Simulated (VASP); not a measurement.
## ZnCu2SnS4: formation energy of a vacancy on the Cu site

Aim: the formation energy and local structure of a vacancy on the Cu site in ZnCu2SnS4. The start is a cell from a database of measured crystal structures.

Method: PBEsol, no spin polarisation; plane waves and PAW (Sn, Zn, Cu, S), in the first sound run; inputs show where later runs differ, in VASP 6.6.1.

## (1) The host crystal

The structure is tetragonal, space group I-4 (No. 82). Conventional cell: a = 5.434 Å, b = 5.434 Å, c = 10.850 Å, α = 90.00°, β = 90.00°, γ = 90.00°. Nearest to Sn lie 4 S at 2.41 Å. Nearest to Zn lie 4 S at 2.33 Å. Nearest to Cu lie 4 S at 2.33 Å. Cu has 4 S at 2.33 Å nearest. S has 1 Zn at 2.33 Å and 2 Cu at 2.33 Å and 1 Sn at 2.41 Å nearest. Farther neighbours and most contacts between anions are not listed.

Coordinates:

```xyz
8
Lattice="-2.7171 2.7171 5.4248 2.7171 -2.7171 5.4248 2.7171 2.7171 -5.4248" Properties=species:S:1:pos:R:3 pbc="T T T"
Sn    0.0000    0.0000    5.4248
Zn    2.7171    0.0000    2.7124
Cu    0.0000    2.7171    2.7124
Cu    0.0000    0.0000    0.0000
S     1.3944    1.3922    4.0338
S    -1.3922    1.3944    6.8158
S     1.3227    1.3249   -1.3910
S     4.1093    1.3227    1.3910
```

## (2) Relaxing the host crystal

First cell and atoms are relaxed at a raised cutoff, so that later runs start from this functional's own cell.

Contents of INCAR:

```
SYSTEM = ZnCu2SnS4
PREC = Accurate
ENCUT = 390
EDIFF = 1E-06
NELM = 120
ISMEAR = 0
SIGMA = 0.05
LREAL = .FALSE.
ALGO = Normal
GGA = PS
NBANDS = 39
LASPH = .TRUE.
LORBIT = 11
LWAVE = .FALSE.
LCHARG = .FALSE.
KPAR = 4
IBRION = 2
NSW = 40
ISIF = 3
EDIFFG = -0.02
POTIM = 0.4
```

Contents of POSCAR:

```
ZnCu2SnS4
1.0
   -2.7171000000      2.7171000000      5.4248000000
    2.7171000000     -2.7171000000      5.4248000000
    2.7171000000      2.7171000000     -5.4248000000
Sn Zn Cu S
1 1 2 4
Direct
    0.5000000000      0.5000000000      0.0000000000
    0.2500000000      0.7500000000      0.5000000000
    0.7500000000      0.2500000000      0.5000000000
    0.0000000000      0.0000000000      0.0000000000
    0.6279900000      0.6283900000      0.5128000000
    0.8848100000      0.3720100000      0.0004000000
    0.1155900000      0.1151900000      0.4872000000
    0.3716100000      0.8844100000      0.9996000000
```

Contents of KPOINTS:

```
Automatic mesh
0
Gamma
5 5 5
0 0 0
```

Potentials, in the order of the species: Sn, Zn, Cu and S (PBE family, release 64).

The run is started by

```console
> mpirun -np 4 vasp_std
```

Log:

```text
[banner, memory and clock lines left out]
running    4 mpi-ranks, on    1 nodes
 distrk:  each k-point on    1 cores,    4 groups
 distr:  one band on    1 cores,    1 groups

 POSCAR found type information on POSCAR SnZnCuS
 POSCAR found :  4 types and       8 ions
|                                                                             |
|               ----> ADVICE to this user running VASP <----                  |
|                                                                             |
|     You enforced a specific xc type in the INCAR file but a different       |
|     [... a line on the potential file left out ...]
|     I HOPE YOU KNOW WHAT YOU ARE DOING!                                     |
|                                                                             |

 LDA part: xc-table for (Slater+PW92), standard interpolation
 POSCAR, INCAR and KPOINTS ok, starting setup
 FFT: planning ... GRIDC
 FFT: planning ... GRID_SOFT
 FFT: planning ... GRID
 WAVECAR not read
 entering main loop
       N       E                     dE             d eps       ncg     rms          rms(c)
DAV:   1     0.483771255776E+03    0.48377E+03   -0.22377E+04  1638   0.143E+03
DAV:   2     0.299635958170E+02   -0.45381E+03   -0.43423E+03  1659   0.357E+02
DAV:   3    -0.344787290545E+02   -0.64442E+02   -0.62894E+02  2284   0.150E+02
DAV:   4    -0.381531054962E+02   -0.36744E+01   -0.36449E+01  2413   0.375E+01
DAV:   5    -0.382611479576E+02   -0.10804E+00   -0.10794E+00  2217   0.601E+00    0.173E+01
DAV:   6    -0.379885274472E+02    0.27262E+00   -0.41514E+01  2550   0.114E+02    0.126E+01
DAV:   7    -0.356189753494E+02    0.23696E+01   -0.11426E+01  2268   0.945E+01    0.770E+00
DAV:   8    -0.358488760756E+02   -0.22990E+00   -0.44850E+00  2468   0.279E+01    0.397E+00
DAV:   9    -0.357076302978E+02    0.14125E+00   -0.13397E+00  2190   0.224E+01    0.737E-01
DAV:  10    -0.357044905982E+02    0.31397E-02   -0.93456E-02  2414   0.632E+00    0.299E-01
DAV:  11    -0.357054425885E+02   -0.95199E-03   -0.14040E-02  2613   0.239E+00    0.231E-01
DAV:  12    -0.357055453929E+02   -0.10280E-03   -0.17787E-03  2629   0.109E+00    0.849E-02
DAV:  13    -0.357055775138E+02   -0.32121E-04   -0.31375E-04  2231   0.153E-01    0.376E-02
DAV:  14    -0.357055663342E+02    0.11180E-04   -0.82731E-05  2493   0.195E-01    0.155E-02
DAV:  15    -0.357055696385E+02   -0.33043E-05   -0.18825E-05  2269   0.319E-02    0.663E-03
DAV:  16    -0.357055708847E+02   -0.12462E-05   -0.10656E-06  1256   0.204E-02    0.209E-03
DAV:  17    -0.357055709390E+02   -0.54222E-07   -0.72269E-07  1218   0.138E-02
   1 F= -.35705571E+02 E0= -.35705571E+02  d E =-.357056E+02
 curvature:   0.00 expect dE= 0.000E+00 dE for cont linesearch  0.000E+00
 trial: gam= 0.00000 g(F)=  0.690E-01 g(S)=  0.342E-01 ort = 0.000E+00 (trialstep = 0.100E+01)
 search vector abs. value=  0.103E+00
 bond charge predicted
       N       E                     dE             d eps       ncg     rms          rms(c)
DAV:   1    -0.362084478812E+02   -0.50288E+00   -0.93547E+00  2414   0.393E+01    0.578E+00
DAV:   2    -0.361336883597E+02    0.74760E-01   -0.68366E+00  2070   0.507E+01    0.353E+00
DAV:   3    -0.357844313706E+02    0.34926E+00   -0.16774E+00  2086   0.360E+01    0.107E+00
DAV:   4    -0.357935166869E+02   -0.90853E-02   -0.31947E-01  2582   0.455E+00    0.959E-01
DAV:   5    -0.357845100729E+02    0.90066E-02   -0.42848E-02  2470   0.414E+00    0.430E-01
DAV:   6    -0.357837045301E+02    0.80554E-03   -0.61256E-03  2495   0.626E-01    0.142E-01
DAV:   7    -0.357834951507E+02    0.20938E-03   -0.11436E-03  2319   0.768E-01    0.608E-02
DAV:   8    -0.357834572733E+02    0.37877E-04   -0.29230E-04  2669   0.558E-01    0.617E-02
DAV:   9    -0.357834583272E+02   -0.10540E-05   -0.74073E-05  2616   0.184E-01    0.547E-02
DAV:  10    -0.357834595202E+02   -0.11930E-05   -0.36337E-05  2829   0.911E-02    0.131E-02
DAV:  11    -0.357834576910E+02    0.18293E-05   -0.13173E-05  2582   0.804E-02    0.721E-03
DAV:  12    -0.357834570993E+02    0.59162E-06   -0.14334E-06  1176   0.149E-02
   2 F= -.35783457E+02 E0= -.35783457E+02  d E =-.778862E-01
[...]
3 F= -.35807113E+02 E0= -.35807112E+02  d E =-.101542E+00
[...]
4 F= -.35824697E+02 E0= -.35824647E+02  d E =-.175842E-01
[...]
5 F= -.35824703E+02 E0= -.35824655E+02  d E =-.175907E-01
[...]
6 F= -.35824700E+02 E0= -.35824655E+02  d E =-.175874E-01
[...]
7 F= -.35825091E+02 E0= -.35825049E+02  d E =-.391134E-03
[...]
8 F= -.35825153E+02 E0= -.35825114E+02  d E =-.452578E-03
 curvature:  -0.52 expect dE=-0.589E-04 dE for cont linesearch -0.261E-04
 ZBRENT: interpolating
 opt :   2.3636  next Energy=   -35.825213 (dE=-0.513E-03)
 bond charge predicted
       N       E                     dE             d eps       ncg     rms          rms(c)
DAV:   1    -0.358252860415E+02   -0.13354E-03   -0.12836E-02  2260   0.840E-01    0.113E-01
DAV:   2    -0.358252983402E+02   -0.12299E-04   -0.23407E-03  2476   0.861E-01    0.666E-02
DAV:   3    -0.358252265697E+02    0.71771E-04   -0.54032E-04  2284   0.529E-01    0.368E-02
DAV:   4    -0.358252206866E+02    0.58831E-05   -0.44205E-05  2492   0.813E-02    0.220E-02
DAV:   5    -0.358252185549E+02    0.21317E-05   -0.91112E-06  2165   0.735E-02    0.928E-03
DAV:   6    -0.358252183108E+02    0.24415E-06   -0.51699E-06  1662   0.732E-02
   9 F= -.35825218E+02 E0= -.35825178E+02  d E =-.518340E-03
 curvature:  -1.21 expect dE=-0.412E-04 dE for cont linesearch -0.284E-09
 trial: gam= 0.04878 g(F)=  0.175E-04 g(S)=  0.165E-04 ort =-0.327E-06 (trialstep = 0.141E+01)
 search vector abs. value=  0.351E-04
 reached required accuracy - stopping structural energy minimisation
```

Run time: 5.6 min. Hardware: 4 MPI ranks of AMD EPYC 7R43, shared host; peak memory 1.4 GiB.

The logs omit lines about the potential files and the build; timing stands in the text.

From OUTCAR (step 2):

```text
ion  position               nearest neighbor table
   1  0.500  0.500  0.000-   5 2.41   6 2.41   7 2.41   8 2.41
   2  0.250  0.750  0.500-   5 2.33   6 2.33   7 2.33   8 2.33
   3  0.750  0.250  0.500-   6 2.33   7 2.33   8 2.33   5 2.33
   4  0.000  0.000  0.000-   8 2.33   5 2.33   7 2.33   6 2.33
   5  0.628  0.628  0.513-   2 2.33   4 2.33   3 2.33   1 2.41
   6  0.885  0.372  0.000-   2 2.33   4 2.33   3 2.33   1 2.41
   7  0.116  0.115  0.487-   2 2.33   4 2.33   3 2.33   1 2.41
   8  0.372  0.884  1.000-   2 2.33   4 2.33   3 2.33   1 2.41

  LATTYP: Found a body centered tetragonal cell.
 ALAT       =     5.4342000000
 C/A-ratio  =     1.9965404291

 Subroutine GETGRP returns: Found  4 space group operations
 (whereof  4 operations were pure point group operations)

The static configuration has the point symmetry S_4 .

 Found     21 irreducible k-points:

   k-points           NKPTS =     21   k-points in BZ     NKDIM =     21   number of bands    NBANDS=     39

   dimension x,y,z NGX =    48 NGY =   48 NGZ =   48
   dimension x,y,z NGXF=    96 NGYF=   96 NGZF=   96

   ENCUT  =  390.0 eV  28.66 Ry    5.35 a.u.  10.70 10.70 10.70*2*pi/ulx,y,z

   NELECT =      62.0000    total number of electrons

 k-points in reciprocal lattice and weights: Automatic mesh
   0.00000000  0.00000000  0.00000000       0.008
   0.20000000  0.00000000  0.00000000       0.064
   0.40000000 -0.00000000  0.00000000       0.064
   0.20000000  0.20000000  0.00000000       0.064
   0.40000000  0.20000000  0.00000000       0.064
  -0.40000000 -0.20000000 -0.40000000       0.064
  -0.40000000  0.20000000 -0.00000000       0.064
   0.40000000 -0.20000000 -0.20000000       0.064
  -0.20000000  0.20000000  0.00000000       0.032
[...]
-0.40000000  0.40000000  0.40000000       0.032
  -0.40000000 -0.40000000  0.40000000       0.016

 average (electrostatic) potential at core
       1 -45.1694       2 -34.5648       3 -65.7190       4 -65.7368       5 -87.4271
       6 -87.4271       7 -87.4271       8 -87.4271

 E-fermi :   4.7168

 k-point     1 :       0.0000    0.0000    0.0000
  band No.  band energies     occupation
    ...
     27       2.8213      2.00000
     28       3.0148      2.00000
     29       4.5927      1.99955
     30       4.5927      1.99955
     31       4.6506      1.93885
     32       4.7828      0.06204
     33       6.4353      0.00000
     34       7.3195      0.00000
     35       8.2604      0.00000
     36       8.2604      0.00000
    ...

 k-point     2 :       0.2000    0.0000    0.0000
  band No.  band energies     occupation
    ...
     27       2.9847      2.00000
     28       3.1308      2.00000
     29       3.7904      2.00000
     30       4.2491      2.00000
     31       4.4831      2.00000
     32       5.6517      0.00000
     33       7.0225      0.00000
     34       7.6069      0.00000
     35       7.9520      0.00000
     36       8.1211      0.00000
    ...

 k-point     3 :       0.4000   -0.0000    0.0000
  band No.  band energies     occupation
    ...
     27       3.1365      2.00000
     28       3.2915      2.00000
     29       3.4686      2.00000
     30       3.6337      2.00000
     31       4.1579      2.00000
     32       6.1457      0.00000
     33       7.6327      0.00000
     34       7.7451      0.00000
     35       8.3302      0.00000
     36       8.7142      0.00000
    ...

  Total       -0.0308219     -0.0308219      0.0390786      0.0000000      0.0000000      0.0000000
  in kB       -0.3175725     -0.3175725      0.4026451      0.0000001      0.0000000      0.0000000
  external PRESSURE =      -0.0775000 kB  Pullay stress =       0.0000000 kB

  energy-cutoff  :      390.00
  volume of cell :      155.50
      direct lattice vectors                 reciprocal lattice vectors
    -2.690165737  2.690165737  5.371666576     0.000000000  0.185862155  0.093080982
     2.690165737 -2.690165737  5.371666576     0.185862155 -0.000000000  0.093080982
     2.690165737  2.690165737 -5.371666576     0.185862155  0.185862155  0.000000000

 POSITION                                       TOTAL-FORCE (eV/Angst)
 -----------------------------------------------------------------------------------
      0.00000      0.00000      5.37167        -0.000000      0.000000     -0.000000
      2.69017     -0.00000      2.68583        -0.000000      0.000000      0.000000
      0.00000      2.69017      2.68583        -0.000000      0.000000     -0.000000
      0.00000      0.00000     -0.00000        -0.000000      0.000000      0.000000
      1.39685      1.44270      3.97558         0.001614      0.009566     -0.004364
      1.24746      4.08702      1.39608        -0.009566      0.001614      0.004364
      1.29331      1.24746     -1.39608        -0.001614     -0.009566     -0.004364
      1.44270     -1.39685      6.76775         0.009566     -0.001614      0.004364
 -----------------------------------------------------------------------------------
    total drift:                               -0.000012     -0.000012     -0.000005

  FREE ENERGIE OF THE ION-ELECTRON SYSTEM (eV)
  ---------------------------------------------------
  free  energy   TOTEN  =       -35.8252183108 eV

  energy  without entropy=      -35.8251386823  energy(sigma->0) =      -35.82517850

 reached required accuracy - stopping structural energy minimisation

 total charge
# of ion       s       p       d       tot
------------------------------------------
    1        1.338   1.626   0.315   3.278
    2        0.541   0.496   9.797  10.834
    3        0.390   0.410   9.252  10.052
    4        0.390   0.408   9.251  10.048
    5        1.323   2.365   0.000   3.688
    6        1.323   2.365   0.000   3.688
    7        1.323   2.365   0.000   3.688
    8        1.323   2.365   0.000   3.688
--------------------------------------------------
tot          7.950  12.399  28.615  48.963

[... 3 further parts left out ...]
```

CONTCAR:

```
ZnCu2SnS4
   1.00000000000000
    -2.6901657372989449    2.6901657373145795    5.3716665760768905
     2.6901657372989449   -2.6901657373145795    5.3716665760768905
     2.6901657373145795    2.6901657372989449   -5.3716665760768905
  Sn              Zn              Cu              S
     1     1     2     4
Direct
     0.5000000000000000    0.5000000000000000    0.0000000000000000
     0.2500000000000000    0.7500000000000000    0.5000000000000000
     0.7500000000000000    0.2500000000000000    0.5000000000000000
     0.0000000000000000    0.0000000000000000    0.0000000000000000
     0.6381948776133065    0.6296731761113039    0.5277653780114362
     0.8895705003981293    0.3618051223866932    0.9914782984979902
     0.1019077980998606    0.1104294996018705    0.4722346219885639
     0.3703268238886961    0.8980922019001393    0.0085217015020098
```

This run has no spin polarisation, so a moment on Cu, if there is one, isn't seen. The gap is read on the k-mesh alone, so it is an upper bound where the band edges lie off the mesh. The PAW data sets were made with PBE, which is usual practice but a small mismatch for other functionals. The data set Sn keeps the semicore shell frozen, which is cheaper and a little less accurate. The run keeps the 4 symmetry operations of its start, so it cannot find a distortion of lower symmetry.

Relaxation path:

```csv
step,energy less that of the first step (eV),largest force (eV/Å),pressure (GPa),volume (Å³)
1,0.0000,0.6683,-1.54,160.20
2,-0.0779,0.4620,-0.19,156.66
3,-0.1015,0.2559,1.26,153.46
4,-0.1191,0.0529,0.00,155.39
5,-0.1191,0.0521,-0.02,155.36
6,-0.1191,0.0514,0.05,155.32
7,-0.1195,0.0270,-0.01,155.41
8,-0.1196,0.0224,-0.04,155.56
9,-0.1196,0.0106,-0.01,155.50
```

```csv
"conventional cell, symmetrised",before,after,change
a (Å),5.434,5.380,-1.0 %
b (Å),5.434,5.380,-1.0 %
c (Å),10.850,10.743,-1.0 %
volume (Å³/atom),20.02,19.44,-2.9 %
```

The atoms that moved most (Å, as changes of fractional coordinates times the final cell):

```csv
atom,dx,dy,dz,length
S6,-0.064,0.016,0.019,0.069
S7,-0.016,-0.064,-0.019,0.069
S8,0.064,-0.016,0.019,0.069
S5,0.016,0.064,-0.019,0.069
```

Final coordinates:

```xyz
8
Lattice="-2.6902 2.6902 5.3717 2.6902 -2.6902 5.3717 2.6902 2.6902 -5.3717" Properties=species:S:1:pos:R:3 pbc="T T T"
Sn    0.0000    0.0000    5.3717
Zn    2.6902    0.0000    2.6858
Cu    0.0000    2.6902    2.6858
Cu    0.0000    0.0000    0.0000
S     1.3969    1.4427    3.9756
S    -1.4427    1.3969    6.7677
S     1.2933    1.2475   -1.3961
S     4.1329    1.2933    1.3961
```

This step gave:

* electronic cycles: 82
* electrons: 62
* free energy (TOTEN): -35.83 eV
* Fermi energy: 4.717 eV
* labelled metallic, from the levels on this mesh: no
* gap on the k-mesh: 0.1322 eV
* least direct gap on the k-mesh: 0.1322 eV

The run ended after 9 ionic steps, 0.120 eV below its first step, once forces and stress met EDIFFG = -0.02.

(Part 1 of 4 ends here.)

[Lines on the potential files, build, host, timing and source positions are cut from VASP's logs without a mark.]

[Logs are printed without paths, hosts, clocks, repeated set-up lines and the standing remarks that a program may print on its own settings, such as how far it seeks lower states.]

[Hosts, paths, dates, database ids (printed as entryN), source tags and the programs' standing remarks are cut or masked in the printed files.]

[In band tables of VASP the shares of atoms and orbitals are scaled to a sum of 1 inside the atoms' spheres.]

[Runs that stopped without an error message from VASP are left out.]
